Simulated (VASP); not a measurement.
# LiPr3N2: relaxation of cell and atoms with PBE

Crystal: LiPr3N2.

```
Li Pr N
1.0
     2.75005   -4.62717    0.00000
     2.75005    4.62717    0.00000
     0.00000    0.00000    4.33871
Li Pr N
1 3 2
Direct
  0.50000 0.50000 0.00000
  0.16240 0.83760 0.00000
  0.83760 0.16240 0.00000
  0.00000 0.00000 0.50000
  0.00000 0.50000 0.50000
  0.50000 0.00000 0.50000
```

The cell was built from a structure type or drawn by symmetry, and may not be a known phase.

| Property | Result |
| --- | --- |
| Program | VASP 6.6.1 |
| Task | relaxation of cell and atoms |
| Functional | PBE |
| Potentials or basis | VASP PAW PBE potentials, release 64 (Li_sv, Pr_3, N), 4f in core |
| Cutoff | 750 eV |
| k mesh | 4 × 4 × 4 |
| Occupations | gaussian, width 0.2 eV |
| Spin | no spin polarisation |
| Dipole correction | no |
| Mended | yes |
| Further INCAR settings | ALGO = Normal; EDIFF = 1e-07; IBRION = 2; EDIFFG = -0.08; NSW = 36; ISIF = 3 |

```json
{
 "Relaxed volume": "25.13 Å³/atom",
 "Relaxed cell": "a = 7.231 Å, b = 7.231 Å, c = 3.525 Å, α = 90.00°, β = 90.00°, γ = 125.12°",
 "Space group after relaxing (to 0.1 Å)": "Cmmm (No. 65)",
 "Energy gained by relaxing": "1151.2 meV/atom",
 "Ionic steps": "27",
 "Pressure after relaxing": "0.1 GPa",
 "Largest force after relaxing": "0.016 eV/Å",
 "Band gap on the k mesh": "zero (bands 23 and 24 overlap by 0.34 eV)"
}
```

Forces on the atoms (eV/Å):
```
Li   0.000  0.000  0.000
Pr   0.000  0.016  0.000
Pr   0.000 -0.016  0.000
Pr   0.000  0.000  0.000
N    0.000  0.000  0.000
N    0.000  0.000  0.000
```

Stress tensor (GPa, compression positive):
```
-0.04  0.00  0.00
 0.00  0.20  0.00
 0.00  0.00  0.25
```

Step by step:
| step | energy change (eV) | largest force (eV/Å) | pressure (GPa) | volume (Å³) |
| --- | --- | --- | --- | --- |
| 1 | 0.0000 | 6.9517 | 16.67 | 110.42 |
| 2 | -2.5690 | 1.2194 | -6.53 | 143.64 |
| 3 | -2.7051 | 1.9050 | -3.84 | 134.88 |
| 4 | -3.6294 | 1.3891 | -1.33 | 129.21 |
| 5 | -4.2333 | 1.0265 | 21.42 | 111.05 |
| 6 | -4.5131 | 0.5524 | 12.03 | 116.48 |
| 7 | -4.8844 | 0.7965 | 11.46 | 118.46 |
| 8 | -5.8538 | 0.7833 | 8.95 | 123.95 |
| 9 | -5.3954 | 1.5642 | 1.54 | 132.66 |
| 10 | -6.1844 | 0.1085 | 6.65 | 127.43 |
| 11 | -6.1880 | 0.0929 | 6.07 | 128.17 |
| 12 | -6.4530 | 0.2399 | 2.93 | 134.12 |
| 13 | -6.6536 | 0.4933 | -1.74 | 145.52 |
| 14 | -6.8104 | 0.1653 | -0.30 | 145.55 |
| 15 | -6.8603 | 0.1633 | 1.46 | 145.41 |
| 16 | -6.8813 | 0.1411 | 0.67 | 148.22 |
| 17 | -6.8900 | 0.1117 | -0.32 | 152.03 |
| 18 | -6.8901 | 0.1145 | -0.23 | 151.65 |
| 19 | -6.8953 | 0.1220 | -0.10 | 151.80 |
| 20 | -6.8971 | 0.1294 | 0.03 | 151.95 |
| 21 | -6.8986 | 0.1073 | -0.07 | 152.08 |
| 22 | -6.9013 | 0.0377 | -0.37 | 152.46 |
| 23 | -6.9015 | 0.0096 | -0.49 | 152.61 |
| 24 | -6.9021 | 0.0084 | -0.46 | 152.53 |
| 25 | -6.9037 | 0.0048 | -0.37 | 152.27 |
| 26 | -6.9060 | 0.0021 | -0.20 | 151.77 |
| 27 | -6.9072 | 0.0164 | 0.14 | 150.76 |

Final structure:
```
CELL_PARAMETERS angstrom
3.33218 -6.41771 0.00000
3.33218 6.41771 0.00000
0.00000 0.00000 3.52502
ATOMIC_POSITIONS crystal
Li 0.50000 0.50000 0.00000
Pr 0.28039 0.71961 0.00000
Pr 0.71961 0.28039 0.00000
Pr 0.00000 0.00000 0.50000
N 0.00000 0.50000 0.50000
N 0.50000 0.00000 0.50000
```

Levels at points of the mesh, in eV from the Fermi level:
```tsv
k point	band 19	band 20	band 21	band 22	band 23	band 24	band 25	band 26	band 27
(0.00, 0.00, 0.00)	-2.43	-1.85	-0.63	-0.23	0.02	0.61	0.75	0.95	1.14
(0.50, 0.00, 0.00)	-1.99	-1.63	-1.63	-1.37	-1.14	0.00	0.19	2.22	2.60
(0.50, 0.50, 0.00)	-2.54	-1.36	-0.90	-0.25	-0.18	0.03	0.63	0.72	2.25
(0.00, 0.00, 0.50)	-0.95	-0.86	-0.68	-0.54	-0.32	-0.08	0.27	1.42	2.07
(0.50, 0.00, 0.50)	-1.74	-1.27	-1.25	-0.82	-0.50	0.65	0.77	1.61	2.14
(0.50, 0.50, 0.50)	-1.10	-0.76	-0.68	-0.35	-0.24	0.53	1.35	1.53	1.56
```

It took 23 min on 1 thread of Intel(R) Xeon(R) 6975P-C (Granite Rapids), on a shared host, peak memory 0.4 GiB.

Caveat: the k points lie up to 0.45 Å⁻¹ apart in the final cell; the electronic state changed during the relaxation; the volume moved by over 15 % at a fixed basis, so the end points are rough; spin-orbit coupling is left out, which moves the levels of the heavy elements; the 4f electrons are frozen in the core, so they carry no moment and show no levels; the run has no spin polarisation. Spin polarisation is off, so any magnetic state and its effect on volume and gap are missing.
